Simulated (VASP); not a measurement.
# Mg: molecular dynamics, part 3 of 3

Wanted: temperature, pressure and structure of Mg along a short trajectory. The start is a computed cell from the Materials Project.

VASP 6.6.1, plane waves and PAW; the level of theory is named at each step.

So far. Step 2 (Relax the host): The run ended after 3 ionic steps, 0.023 eV below its first step, once forces and stress met EDIFFG = -0.02.

### Step 3. Molecular dynamics (continued)

Level of this step: molecular dynamics on a force field learned on the fly from LDA, most frames from the fitted field; plane waves and PAW (Mg) (VASP).

Second half of the stage. Pair distribution g(r), Mg-Mg against r; read off at these points:

| r (Å) | pair distribution g(r), Mg-Mg |
| --- | --- |
| 0.04 | 0 |
| 0.21 | 0 |
| 0.47 | 0 |
| 0.64 | 0 |
| 0.90 | 0 |
| 1.07 | 0 |
| 1.24 | 0 |
| 1.50 | 0 |
| 1.67 | 0 |
| 1.84 | 0 |
| 2.10 | 0 |
| 2.27 | 0.094 |
| 2.53 | 0.988 |
| 2.70 | 1.85 |
| 2.87 | 2.41 |
| 3.13 | 1.75 |
| 3.30 | 1.52 |
| 3.47 | 1.11 |
| 3.73 | 0.766 |
| 3.90 | 0.666 |
| 4.16 | 0.651 |
| 4.33 | 0.663 |
| 4.50 | 0.711 |
| 4.76 | 0.954 |
| 4.93 | 1.08 |
| 5.10 | 1.07 |
| 5.36 | 1.23 |
| 5.53 | 1.26 |
| 5.79 | 1.05 |
| 5.96 | 1.06 |

Beyond half the shortest lattice vector, 4.7 Å, g(r) counts periodic images.

From every step, with the plain mean of all displacements taken off; figures from the saved frames alone differ a little. The mean square displacement, Mg by time:

| time (fs) | mean square displacement, Mg (Å²) |
| --- | --- |
| 50 | 0.178 |
| 100 | 0.234 |
| 150 | 0.220 |
| 200 | 0.229 |
| 250 | 0.305 |
| 300 | 0.350 |
| 350 | 0.476 |
| 400 | 0.633 |
| 450 | 0.602 |
| 500 | 0.646 |
| 550 | 0.767 |
| 600 | 0.789 |
| 650 | 0.877 |
| 700 | 0.970 |
| 750 | 1.14 |
| 800 | 1.02 |
| 850 | 0.853 |
| 900 | 0.864 |
| 950 | 0.794 |
| 1000 | 0.661 |
| 1050 | 0.503 |
| 1100 | 0.366 |
| 1150 | 0.227 |
| 1200 | 0.284 |
| 1250 | 0.274 |
| 1300 | 0.316 |
| 1350 | 0.374 |
| 1400 | 0.442 |
| 1450 | 0.509 |
| 1500 | 0.666 |
| 1550 | 0.932 |
| 1600 | 1.21 |
| 1650 | 1.61 |
| 1700 | 1.96 |
| 1750 | 2.11 |
| 1800 | 2.29 |
| 1850 | 2.76 |
| 1900 | 3.31 |
| 1950 | 4.01 |
| 2000 | 4.20 |
| 2050 | 4.62 |
| 2100 | 4.94 |
| 2150 | 5.22 |
| 2200 | 5.50 |
| 2250 | 5.55 |
| 2300 | 5.43 |
| 2350 | 5.82 |
| 2400 | 6.76 |
| 2450 | 7.17 |

Root mean square errors on the training set, last refits. Fit errors, by row:

| energy (eV/atom) | force (eV/Å) | stress (kbar) |
| --- | --- | --- |
| 0.001326 | 0.02017 | 1.082 |
| 0.001365 | 0.02083 | 1.09 |
| 0.001341 | 0.0213 | 1.103 |
| 0.001332 | 0.02134 | 1.101 |
| 0.001357 | 0.02141 | 1.1 |

### Step 4. Molecular dynamics, bad settings

Input file INCAR:

```
SYSTEM = Mg
PREC = Normal
ENCUT = 220
EDIFF = 1E-04
NELM = 3
ISMEAR = -1
SIGMA = 0.1723
LREAL = Auto
ALGO = Fast
GGA = CA
NBANDS = 64
LWAVE = .FALSE.
LCHARG = .FALSE.
KPAR = 4
LASPH = .TRUE.
IBRION = 0
NSW = 30
POTIM = 2
TEBEG = 600
MDALGO = 1
ANDERSEN_PROB = 0
ISYM = 0
NWRITE = 1
NELMIN = 2
```

Input file POSCAR:

```
Mg
1.0
    9.3958637892      0.0000000000      0.0000000000
   -4.6979318946      8.1370567320      0.0000000000
    0.0000000000      0.0000000000     10.1383132656
Mg
36
Direct
    0.2222222222      0.1111111111      0.7500000000
    0.2222222222      0.4444444444      0.7500000000
    0.2222222222      0.7777777778      0.7500000000
    0.5555555556      0.1111111111      0.7500000000
    0.5555555556      0.4444444444      0.7500000000
    0.5555555556      0.7777777778      0.7500000000
    0.8888888889      0.1111111111      0.7500000000
    0.8888888889      0.4444444444      0.7500000000
    0.8888888889      0.7777777778      0.7500000000
    0.0000000000      0.0000000000      0.5000000000
    0.0000000000      0.3333333333      0.5000000000
    0.0000000000      0.6666666667      0.5000000000
    0.3333333333      0.0000000000      0.5000000000
    0.3333333333      0.3333333333      0.5000000000
    0.3333333333      0.6666666667      0.5000000000
    0.6666666667      0.0000000000      0.5000000000
    0.6666666667      0.3333333333      0.5000000000
    0.6666666667      0.6666666667      0.5000000000
    0.1111111111      0.2222222222      0.2500000000
    0.1111111111      0.5555555556      0.2500000000
    0.1111111111      0.8888888889      0.2500000000
    0.4444444444      0.2222222222      0.2500000000
    0.4444444444      0.5555555556      0.2500000000
    0.4444444444      0.8888888889      0.2500000000
    0.7777777778      0.2222222222      0.2500000000
    0.7777777778      0.5555555556      0.2500000000
    0.7777777778      0.8888888889      0.2500000000
    0.0000000000      0.0000000000      0.0000000000
    0.0000000000      0.3333333333      0.0000000000
    0.0000000000      0.6666666667      0.0000000000
    0.3333333333      0.0000000000      0.0000000000
    0.3333333333      0.3333333333      0.0000000000
    0.3333333333      0.6666666667      0.0000000000
    0.6666666667      0.0000000000      0.0000000000
    0.6666666667      0.3333333333      0.0000000000
    0.6666666667      0.6666666667      0.0000000000
```

Input file KPOINTS:

```
Automatic mesh
0
Gamma
2 2 2
0 0 0
```

PAW data sets: Mg (LDA family, release 64).

Launch:

```sh
$ mpirun -np 4 vasp_std
```

The log of the run:

```text
[banner, memory and clock lines left out]
running    4 mpi-ranks, on    1 nodes
[...]
LDA part: xc-table for (Slater(with rela. corr.)+CA(PZ))
 , standard interpolation
 POSCAR, INCAR and KPOINTS ok, starting setup
[...]
prediction of wavefunctions initialized - no I/O
 entering main loop
       N       E                     dE             d eps       ncg     rms          rms(c)
DAV:   1     0.173093162580E+02    0.17309E+02   -0.12348E+04  1024   0.412E+02
DAV:   2    -0.611984847522E+02   -0.78508E+02   -0.72722E+02  1216   0.686E+01
DAV:   3    -0.649401491916E+02   -0.37417E+01   -0.35929E+01  1288   0.121E+01
|                                                                             |
|           W    W    AA    RRRRR   N    N  II  N    N   GGGG   !!!           |
|           W    W   A  A   R    R  NN   N  II  NN   N  G    G  !!!           |
|           W    W  A    A  R    R  N N  N  II  N N  N  G       !!!           |
|           W WW W  AAAAAA  RRRRR   N  N N  II  N  N N  G  GGG   !            |
|           WW  WW  A    A  R   R   N   NN  II  N   NN  G    G                |
|           W    W  A    A  R    R  N    N  II  N    N   GGGG   !!!           |
|                                                                             |
|     The electronic self-consistency was not achieved in the given           |
|     number of steps (NELM). The forces and other quantities evaluated       |
|     might not be reliable so examine the results carefully. If you find     |
|     spurious results, we suggest increasing NELM, if you were close to      |
|     convergence or switching to a different ALGO or adjusting the           |
|     density mixing parameters otherwise.                                    |
|                                                                             |

      1 T=   600. E= -.62225599E+02 F= -.64940149E+02 E0= -.64034528E+02  EK= 0.27145E+01 SP= 0.00E+00 SK= 0.00E+00
[...]
|     The electronic self-consistency was not achieved in the given           |
[... from here on, the cycles between the ionic steps are left out ...]
      2 T=   597. E= -.61897059E+02 F= -.64598579E+02 E0= -.63686731E+02  EK= 0.27015E+01 SP= 0.00E+00 SK= 0.00E+00
[...]
|     The electronic self-consistency was not achieved in the given           |
      3 T=   589. E= -.61897357E+02 F= -.64560674E+02 E0= -.63648447E+02  EK= 0.26633E+01 SP= 0.00E+00 SK= 0.00E+00
      5 T=   556. E= -.61897168E+02 F= -.64413157E+02 E0= -.63500262E+02  EK= 0.25160E+01 SP= 0.00E+00 SK= 0.00E+00
      7 T=   505. E= -.61896945E+02 F= -.64181322E+02 E0= -.63267275E+02  EK= 0.22844E+01 SP= 0.00E+00 SK= 0.00E+00
      9 T=   440. E= -.61896590E+02 F= -.63885142E+02 E0= -.62969747E+02  EK= 0.19886E+01 SP= 0.00E+00 SK= 0.00E+00
     11 T=   366. E= -.61896211E+02 F= -.63550831E+02 E0= -.62634131E+02  EK= 0.16546E+01 SP= 0.00E+00 SK= 0.00E+00
     13 T=   290. E= -.61895749E+02 F= -.63208811E+02 E0= -.62290897E+02  EK= 0.13131E+01 SP= 0.00E+00 SK= 0.00E+00
     15 T=   220. E= -.61895338E+02 F= -.62890695E+02 E0= -.61971685E+02  EK= 0.99536E+00 SP= 0.00E+00 SK= 0.00E+00
     17 T=   161. E= -.61895092E+02 F= -.62625398E+02 E0= -.61705497E+02  EK= 0.73031E+00 SP= 0.00E+00 SK= 0.00E+00
     19 T=   119. E= -.61894974E+02 F= -.62435031E+02 E0= -.61514376E+02  EK= 0.54006E+00 SP= 0.00E+00 SK= 0.00E+00
     21 T=    97. E= -.61895032E+02 F= -.62331617E+02 E0= -.61410389E+02  EK= 0.43658E+00 SP= 0.00E+00 SK= 0.00E+00
     23 T=    93. E= -.61895246E+02 F= -.62315507E+02 E0= -.61393860E+02  EK= 0.42026E+00 SP= 0.00E+00 SK= 0.00E+00
     25 T=   106. E= -.61895572E+02 F= -.62376054E+02 E0= -.61454155E+02  EK= 0.48048E+00 SP= 0.00E+00 SK= 0.00E+00
     27 T=   132. E= -.61895944E+02 F= -.62494345E+02 E0= -.61572349E+02  EK= 0.59840E+00 SP= 0.00E+00 SK= 0.00E+00
     29 T=   166. E= -.61896269E+02 F= -.62647149E+02 E0= -.61725165E+02  EK= 0.75088E+00 SP= 0.00E+00 SK= 0.00E+00
     30 T=   184. E= -.61896415E+02 F= -.62729077E+02 E0= -.61807121E+02  EK= 0.83266E+00 SP= 0.00E+00 SK= 0.00E+00
[...]
prediction of wavefunctions
 wavefunctions rotated
```

It took 3.5 min on 4 MPI ranks of Intel Xeon Platinum 8175M at 2.50GHz (Skylake/Cascade Lake), shared host; peak memory 1.4 GiB.

From OUTCAR (step 4):

```text
 k-point     1 :       0.0000    0.0000    0.0000
  band No.  band energies     occupation
    ...
     26       2.1451      1.94631
     27       2.1796      1.93481
     28       2.2163      1.91994
     29       2.2452      1.90599
     30       2.8899      0.64936
     31       2.9701      0.46381
     32       3.0032      0.39881
     33       3.0291      0.35302
     34       3.0545      0.31212
     35       3.0737      0.28399
    ...

 POSITION                                       TOTAL-FORCE (eV/Angst)
 -----------------------------------------------------------------------------------
      1.42794      0.82149      7.46317         0.316784      0.352959      0.181217
     -0.14018      3.69085      7.63556         0.264050     -0.298399     -0.211045
     -1.49094      6.52398      7.71168        -0.198094     -0.348009      0.159529
      4.77758      0.84396      7.41550        -0.230548      0.213581      0.416485
      3.37333      3.50597      7.77391        -0.192010      0.133970     -0.596221
      1.64109      6.06499      7.70333        -0.262656      0.321451     -0.023054
      7.76785      0.68492      7.58625         0.193506      0.516068     -0.041083
      6.40843      3.66386      7.55172        -0.452618     -0.059357      0.085946
      4.69324      6.39317      7.52257         0.069841     -0.366947      0.097825
      9.20789      0.23974      4.89937         0.257050     -0.569130      0.194044
      7.77551      2.80041      4.98266         0.078303     -0.158107      0.127696
      6.09765      5.28806      5.01345        -0.001397      0.219120      0.305857
     -1.71588      7.88444      5.13226         0.104997      0.626350     -0.019117
      1.46665      2.65479      5.12364         0.179145      0.101683     -0.109570
[...]
-----------------------------------------------------------------------------------
    total drift:                                0.001258      0.000710     -0.001070

  FREE ENERGIE OF THE ION-ELECTRON SYSTEM (eV)
  ---------------------------------------------------
  free  energy   TOTEN  =       -62.7290768024 eV

  energy  without entropy=      -60.8851647942  energy(sigma->0) =      -61.80712080

[... 6 parts as in an earlier step ...]

[... 9 further parts left out ...]
[key lines of the parts left out:]
E-fermi :   2.7637
```

Some steps ended short of EDIFF, so their forces, and the trajectory built on them, are unreliable. The fault in the input: too few electronic steps.

### Step 5. Outcome

```json
{
 "stage 1 (nhc, 2000 to 2000 K)": "mean temperature over the second half 2043 K"
}
```

What this shows: Over the second half of the last stage the temperature averages 2043 K, against a target of 2000 K at its end. The stage lasts 2498 fs, and over its second half the mean square displacements average 3.3 Å² for Mg. The run is short and the cell small, so averages carry sampling noise and a crystal can overheat past its melting point. The potential energy still drifts in the second half, so the structure has not settled and the averages are not those of equilibrium. Pair distances beyond half the cell's width count periodic images.

[Lines on the potential files, build, host, timing and source positions are cut from VASP's logs without a mark.]

[Logs are printed without paths, hosts, clocks, repeated set-up lines and the standing remarks that a program may print on its own settings, such as how far it seeks lower states.]

[Hosts, paths, dates, database ids (printed as entryN), source tags and the programs' standing remarks are cut or masked in the printed files.]

[Runs that stopped without an error message from VASP are left out.]
